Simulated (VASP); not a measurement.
# Li16O7 (a cell with a defect) (V_O) in VASP: electric field gradients with PBE0

Aim: the electric field gradients of Li16O7 (a cell with a defect) (V_O) with PBE0.

Program: VASP 6.6.1. These are calculated values, not measurements. Logs are shortened: lines on timing, memory, paths and dates and some standing lists are left out, and cuts for length are marked.

**1. The cell of the first run**

The cell holds a defect, 23 atoms: a = 6.477 Å, b = 6.477 Å, c = 6.477 Å, α = 60.00°, β = 60.00°, γ = 60.00°.

**2. Electric field gradients, PBE0, collinear spin**

Input file POSCAR:

```
Li16O7
1.0
    0.0000000000      4.5799670881      4.5799670881
    4.5799670881      0.0000000000      4.5799670881
    4.5799670881      4.5799670881      0.0000000000
Li O
16 7
Direct
    0.3625670064      0.3639088094      0.3625439515
    0.1209545176      0.1225523925      0.1209542794
    0.3631239738      0.3633798658      0.9112521096
    0.1217411641      0.1217517885      0.6358148737
    0.3626833085      0.9122650728      0.3623838074
    0.1211293647      0.6367625606      0.1208000839
    0.3639222776      0.8792744995      0.8789289165
    0.0884408925      0.6378321511      0.6372866078
    0.9114393021      0.3634854587      0.3629391568
    0.6359837339      0.1219302510      0.1215839647
    0.8784835915      0.3647143270      0.8781433227
    0.6370203158      0.0892361064      0.6367262710
    0.8791100202      0.8791081880      0.3637390309
    0.6374313887      0.6377006844      0.0883017652
    0.8783014295      0.8799178177      0.8783189530
    0.6369073814      0.6382277182      0.6368391499
   -0.0000455008      0.0007463673     -0.0002048245
   -0.0000895899      0.0007203876      0.4998193399
    0.0000629023      0.5006517781     -0.0000921104
   -0.0001192193      0.5008116350      0.4998856789
    0.5000269615      0.0006892564     -0.0003093855
    0.4998413211      0.0008468511      0.4996693459
    0.4999947261      0.5007805693     -0.0002415570
```

Input file INCAR.step1:

```
SYSTEM = Li16O7
PREC = Accurate ; ENCUT = 520
ISMEAR = -1 ; SIGMA = 0.01
LREAL = Auto ; LASPH = .True.
NELM = 150 ; ALGO = Normal
ISIF = 2 ; LWAVE = .True.
LCHARG = .False. ; ISPIN = 2
MAGMOM = 0.02 0 0.02 0 0.02 0 0 0.02 0.02 0 0 0.02 0 0.02 0 0.02 0 -0.01 -0.01 -0.01 -0.01 -0.01 -0.01 ; LORBIT = 11
NUPDOWN = 1.0 ; GGA = PE
EDIFF = 1E-5 ; NELECT = 89.0
NBANDS = 66 ; LUSENCCL = .False.
```

Input file INCAR.step2:

```
SYSTEM = Li16O7
PREC = Accurate ; ENCUT = 520
EDIFF = 1E-8 ; ISMEAR = -1
SIGMA = 0.01 ; LREAL = Auto
LASPH = .True. ; NELM = 150
ALGO = Normal ; ISIF = 2
LWAVE = .False. ; LCHARG = .False.
ISPIN = 2 ; MAGMOM = 0.02 0 0.02 0 0.02 0 0 0.02 0.02 0 0 0.02 0 0.02 0 0.02 0 -0.01 -0.01 -0.01 -0.01 -0.01 -0.01
LORBIT = 11 ; NUPDOWN = 1.0
GGA = PE ; LHFCALC = .True.
AEXX = 0.25 ; PRECFOCK = Fast
LEFG = .True. ; ISTART = 1
NELECT = 89.0 ; NBANDS = 66
LUSENCCL = .False.
```

Input file KPOINTS:

```
Automatic mesh
0
Gamma
  1 1 1
  0 0 0
```

Potentials or basis: VASP PAW PBE potentials, release 64 (Li_sv, O).

The run is started by

```
$ cat potpaw_PBE.64/Li_sv/POTCAR potpaw_PBE.64/O/POTCAR > POTCAR
$ cp INCAR.step1 INCAR
$ mpirun -np 1 vasp_std > vasp.out
$ cp INCAR.step2 INCAR
$ mpirun -np 1 vasp_std > vasp.out
```

OUTCAR:

```text
SYSTEM = Li16O7
   PREC = Accurate
   ENCUT = 520
   EDIFF = 1E-8
   ISMEAR = -1
   LREAL = Auto
   LASPH = .True.
   NELM = 150
   ISIF = 2
   ISPIN = 2
   LORBIT = 11
   NUPDOWN = 1.0
   GGA = PE
   LHFCALC = .True.
   AEXX = 0.25
   PRECFOCK = Fast
   ISTART = 1
   NELECT = 89.0

 ion  position               nearest neighbor table
   1  0.363  0.364  0.363-  20 1.93  23 1.93  22 1.93  10 2.22   4 2.22   6 2.22  12 2.51  14 2.51
                             8 2.51
   2  0.121  0.123  0.121-  17 1.92  19 2.00  18 2.00  21 2.01   9 2.22   3 2.22   5 2.22  11 2.22
                            13 2.22   7 2.22
   3  0.363  0.363  0.911-  21 1.93  23 1.93  19 1.93   6 2.22   2 2.22  10 2.22  16 2.51   8 2.51
                            12 2.51
   4  0.122  0.122  0.636-  17 1.92  22 2.00  18 2.00  20 2.01   5 2.22   1 2.22   9 2.22  15 2.22
                            11 2.22   7 2.22
   5  0.363  0.912  0.362-  21 1.93  18 1.93  22 1.93   4 2.22  10 2.22   2 2.22  14 2.51   8 2.51
                            16 2.51
   6  0.121  0.637  0.121-  17 1.92  19 2.00  23 2.00  20 2.01   3 2.22   9 2.22   1 2.22  13 2.22
                             7 2.22  15 2.22
   7  0.364  0.879  0.879-  17 1.92  21 2.00  23 2.00  22 2.01  14 2.22  12 2.22  16 2.22   4 2.22
                             2 2.22   6 2.22
   8  0.088  0.638  0.637-  19 1.93  18 1.93  20 1.93  13 2.22  11 2.22  15 2.22   3 2.51   1 2.51
                             5 2.51
   9  0.911  0.363  0.363-  20 1.93  18 1.93  19 1.93   2 2.22   6 2.22   4 2.22  16 2.51  14 2.51
[... 25 lines left out ...]
  22  0.500  0.001  0.500-  16 1.93  12 1.93   5 1.93   1 1.93  10 2.00   4 2.00   7 2.01  13 2.01

  23  0.500  0.501  1.000-   3 1.93   1 1.93  14 1.93  16 1.93  11 2.00   7 2.00  10 2.00   6 2.00

  LATTYP: Found a face centered cubic cell.
 ALAT       =     9.1599341762

  Lattice vectors:

 A1 = (   0.0000000000,   4.5799670881,   4.5799670881)
 A2 = (   4.5799670881,   0.0000000000,   4.5799670881)
 A3 = (   4.5799670881,   4.5799670881,   0.0000000000)

Analysis of symmetry for initial positions (statically):
=====================================================================
 Subroutine PRICEL returns:
 Original cell was already a primitive cell.

 Routine SETGRP: Setting up the symmetry group for a
 face centered cubic supercell.

 Subroutine GETGRP returns: Found  1 space group operations
 (whereof  1 operations were pure point group operations)
 out of a pool of 48 trial point group operations.

The static configuration has the point symmetry C_1 .

Analysis of symmetry for dynamics (positions and initial velocities):
=====================================================================
 Subroutine PRICEL returns:
 Original cell was already a primitive cell.

 Routine SETGRP: Setting up the symmetry group for a
 face centered cubic supercell.

 Subroutine GETGRP returns: Found  1 space group operations
 (whereof  1 operations were pure point group operations)
 out of a pool of 48 trial point group operations.

The dynamic configuration has the point symmetry C_1 .

Analysis of structural, dynamic, and magnetic symmetry:
=====================================================================
 Subroutine PRICEL returns:
 Original cell was already a primitive cell.

 Routine SETGRP: Setting up the symmetry group for a
 face centered cubic supercell.

 Subroutine GETGRP returns: Found  1 space group operations
 (whereof  1 operations were pure point group operations)
 out of a pool of 48 trial point group operations.

The overall configuration has the point symmetry C_1 .

 Subroutine INISYM returns: Found  1 space group operations
 (whereof  1 operations are pure point group operations),
 and found     1 'primitive' translations

----------------------------------------------------------------------------------------

                                     Primitive cell

  volume of cell :     192.1397

  direct lattice vectors                    reciprocal lattice vectors
     0.000000000  4.579967088  4.579967088    -0.109171090  0.109171090  0.109171090
     4.579967088  0.000000000  4.579967088     0.109171090 -0.109171090  0.109171090
     4.579967088  4.579967088  0.000000000     0.109171090  0.109171090 -0.109171090

[... 155 lines left out ...]

 E-fermi :  -0.0898     XC(G=0):  -7.4425

 val. band max:        1.2576519314   @ k =   0.0000   0.0000   0.0000
 cond. band min:       4.3387720142   @ k =   0.0000   0.0000   0.0000
 fundamental gap:      3.0811200828
 Fermi energy:         1.5054910486

 spin component 1

 k-point     1 :       0.0000    0.0000    0.0000
  band No.  band energies     occupation
      1     -45.8756      1.00000
      2     -45.7184      1.00000
      3     -45.7183      1.00000
      4     -45.7183      1.00000
      5     -45.7141      1.00000
      6     -45.6808      1.00000
[... 48 lines left out ...]
     55      12.5274      0.00000
     56      12.5275      0.00000
 Fermi energy:        -0.0898237735

 spin component 2

 k-point     1 :       0.0000    0.0000    0.0000
  band No.  band energies     occupation
      1     -45.8569      1.00000
      2     -45.7019      1.00000
      3     -45.7019      1.00000
      4     -45.7018      1.00000
      5     -45.6830      1.00000
      6     -45.6516      1.00000
[... 48 lines left out ...]
     55      12.5964      0.00000
     56      12.5965      0.00000
 [bands above 56 left out]

------------------------ aborting loop because EDIFF is reached ----------------------------------------

  FORCE on cell =-STRESS in cart. coord.  units (eV):
  Direction    XX          YY          ZZ          XY          YZ          ZX
  --------------------------------------------------------------------------------------
  -------------------------------------------------------------------------------------
  Total       -1.2304731     -1.2308246     -1.2270096     -0.0056885     -0.0048860     -0.0082043
  in kB      -10.2604321    -10.2633628    -10.2315515     -0.0474343     -0.0407421     -0.0684123
  external PRESSURE =     -10.2517821 kB  Pullay stress =       0.0000000 kB

 VOLUME and BASIS-vectors are now :
 -----------------------------------------------------------------------------
  energy-cutoff  :      520.00
  volume of cell :      192.14
      direct lattice vectors                 reciprocal lattice vectors
     0.000000000  4.579967088  4.579967088    -0.109171090  0.109171090  0.109171090
     4.579967088  0.000000000  4.579967088     0.109171090 -0.109171090  0.109171090
     4.579967088  4.579967088  0.000000000     0.109171090  0.109171090 -0.109171090

 POSITION                                       TOTAL-FORCE (eV/Angst)
 -----------------------------------------------------------------------------------
      3.32713      3.32098      3.32724         0.015152      0.013768      0.015734
      1.11525      1.10793      1.11525         0.000548      0.000807      0.000957
      5.83777      5.83660      3.32736        -0.013831     -0.014124      0.015448
      3.46963      3.46958      1.11519        -0.001501     -0.003498      0.002186
      5.83785      3.32078      5.83922        -0.014690      0.014849     -0.014007
      3.46961      1.10803      3.47112        -0.001829      0.003097     -0.001822
[... 15 lines left out ...]
      2.29235      4.57773      2.29314        -0.000748      0.001889     -0.000324
      6.87242      6.86882      4.58352        -0.000629      0.000420     -0.001322
 -----------------------------------------------------------------------------------
    total drift:                               -0.003285     -0.000236      0.002983

  FREE ENERGIE OF THE ION-ELECTRON SYSTEM (eV)
  ---------------------------------------------------
  free  energy   TOTEN  =      -130.4431235435 eV

  energy  without entropy=     -130.4431235435  energy(sigma->0) =     -130.44312354

 Electric field gradients (V/A^2)
---------------------------------------------------------------------
 ion       V_xx      V_yy      V_zz      V_xy      V_xz      V_yz
---------------------------------------------------------------------
   1      -0.004     0.006    -0.001     1.251     1.258     1.249
   2      -0.002     0.002    -0.001     0.001    -0.025     0.007
   3      -0.005     0.004     0.001     1.254    -1.256    -1.244
   4      -0.001     0.005    -0.004    -0.002     0.026    -0.002
   5      -0.005     0.007    -0.002    -1.247     1.260    -1.245
   6      -0.000    -0.001     0.001     0.003    -0.026    -0.004
[... 15 lines left out ...]
  22       0.872    -1.743     0.871    -0.000     9.724     0.005
  23       0.873     0.872    -1.746     9.729    -0.001     0.001
---------------------------------------------------------------------

 Electric field gradients after diagonalization (V/A^2)
 (convention: |V_zz| > |V_xx| > |V_yy|)
----------------------------------------------------------------------
 ion       V_xx      V_yy      V_zz     asymmetry (V_yy - V_xx)/ V_zz
----------------------------------------------------------------------
   1      -1.261    -1.244     2.505       0.007
   2       0.024     0.003    -0.027       0.813
   3      -1.261    -1.241     2.502       0.008
   4       0.024     0.005    -0.029       0.672
   5      -1.264    -1.238     2.502       0.010
   6      -0.026    -0.002     0.028       0.859
[... 15 lines left out ...]
  22      -8.852    -1.743    10.595       0.671
  23      -8.857    -1.746    10.602       0.671
----------------------------------------------------------------------

           NMR quadrupolar parameters

 Cq : quadrupolar parameter    Cq=e*Q*V_zz/h
 eta: asymmetry parameters     (V_yy - V_xx)/ V_zz
 Q  : nuclear electric quadrupole moment in mb (millibarn)
----------------------------------------------------------------------
 ion       Cq(MHz)       eta       Q (mb)
----------------------------------------------------------------------
   1       0.006       0.007       1.000
   2      -0.000       0.813       1.000
   3       0.006       0.008       1.000
   4      -0.000       0.672       1.000
   5       0.006       0.010       1.000
   6       0.000       0.859       1.000
[... 15 lines left out ...]
  22       0.026       0.671       1.000
  23       0.026       0.671       1.000
----------------------------------------------------------------------

 total charge

# of ion       s       p       d       tot
------------------------------------------
    1        2.034   0.093   0.000   2.127
    2        2.031   0.092   0.000   2.123
    3        2.034   0.093   0.000   2.127
    4        2.031   0.092   0.000   2.123
    5        2.034   0.093   0.000   2.127
    6        2.031   0.092   0.000   2.123
[... 15 lines left out ...]
   22        1.534   3.552   0.000   5.086
   23        1.534   3.552   0.000   5.086
--------------------------------------------------
tot         43.262  26.383   0.000  69.645

 magnetization (x)

# of ion       s       p       d       tot
------------------------------------------
    1        0.005   0.010   0.000   0.015
    2        0.000   0.000   0.000   0.000
    3        0.005   0.010   0.000   0.015
    4        0.000   0.000   0.000   0.000
    5        0.005   0.010   0.000   0.015
    6        0.000   0.000   0.000   0.000
[... 15 lines left out ...]
   22        0.001  -0.009   0.000  -0.008
   23        0.001  -0.009   0.000  -0.008
--------------------------------------------------
tot          0.050   0.030   0.000   0.079
```

Wall time 3.3 min (1 × NVIDIA H100 80GB with 1 thread of AMD EPYC 7R13 (Zen 3), shared host); peak memory 1.4 GiB.

What came out:

* Free energy: -130.4431 eV
* Largest force: 0.027 eV/Å
* Net moment: 1.00 μB per cell
* Valence electrons inside the program's atomic spheres: Li 2.13, 2.12; O 5.13, 5.09

Forces on the atoms (eV/Å):
```
Li   0.015  0.014  0.016
Li   0.001  0.001  0.001
Li  -0.014 -0.014  0.015
Li  -0.002 -0.003  0.002
Li  -0.015  0.015 -0.014
Li  -0.002  0.003 -0.002
Li  -0.003  0.003  0.004
Li  -0.014  0.014  0.016
Li   0.016 -0.014 -0.014
Li   0.002 -0.005 -0.003
Li   0.002 -0.001  0.002
Li   0.016 -0.015  0.016
Li   0.004  0.002 -0.003
Li   0.015  0.014 -0.014
Li  -0.003  0.000 -0.003
Li  -0.015 -0.015 -0.015
O   -0.001  0.000 -0.001
O   -0.001  0.000  0.000
O   -0.001 -0.001 -0.001
O   -0.001  0.000 -0.001
O    0.000  0.000 -0.001
O   -0.001  0.002  0.000
O   -0.001  0.000 -0.001
```

Electric field gradients, principal values (V/Å²):
| atom | least | middle | greatest (by size) |
| --- | --- | --- | --- |
| 1 Li | -1.244 | -1.261 | 2.505 |
| 2 Li | 0.003 | 0.024 | -0.027 |
| 3 Li | -1.241 | -1.261 | 2.502 |
| 4 Li | 0.005 | 0.024 | -0.029 |
| 5 Li | -1.238 | -1.264 | 2.502 |
| 6 Li | -0.002 | -0.026 | 0.028 |
| 7 Li | -0.008 | -0.022 | 0.030 |
| 8 Li | -1.238 | -1.264 | 2.502 |
| 9 Li | -1.244 | -1.258 | 2.503 |
| 10 Li | 0.002 | 0.026 | -0.029 |
| 11 Li | -0.005 | -0.026 | 0.031 |
| 12 Li | -1.248 | -1.255 | 2.503 |
| 13 Li | -0.005 | -0.025 | 0.030 |
| 14 Li | -1.240 | -1.262 | 2.502 |
| 15 Li | -0.009 | -0.020 | 0.029 |
| 16 Li | -1.245 | -1.260 | 2.504 |
| 17 O | -0.001 | -0.005 | 0.006 |
| 18 O | -1.742 | -8.841 | 10.582 |
| 19 O | -1.743 | -8.845 | 10.588 |
| 20 O | -1.744 | -8.854 | 10.598 |
| 21 O | -1.743 | -8.843 | 10.586 |
| 22 O | -1.743 | -8.852 | 10.595 |
| 23 O | -1.746 | -8.857 | 10.602 |

Caveat: the k points lie up to 1.19 Å⁻¹ apart; the cell carries a net charge on a neutralising background, which shifts energy and pressure; the cell is charged against a uniform background, so pressure and absolute levels hang on convention; the cutoff is under 1.25 times the usual one of these potentials, so pressure, stress and relaxed cells hold a basis-set (Pulay) error; without QUAD_EFG the Cq values of the log hold for a quadrupole moment of 1 mb, not for the nuclei; the PAW data sets were made with another functional, which shifts forces and pressure a little; the total moment is fixed, so each spin has its own Fermi level.
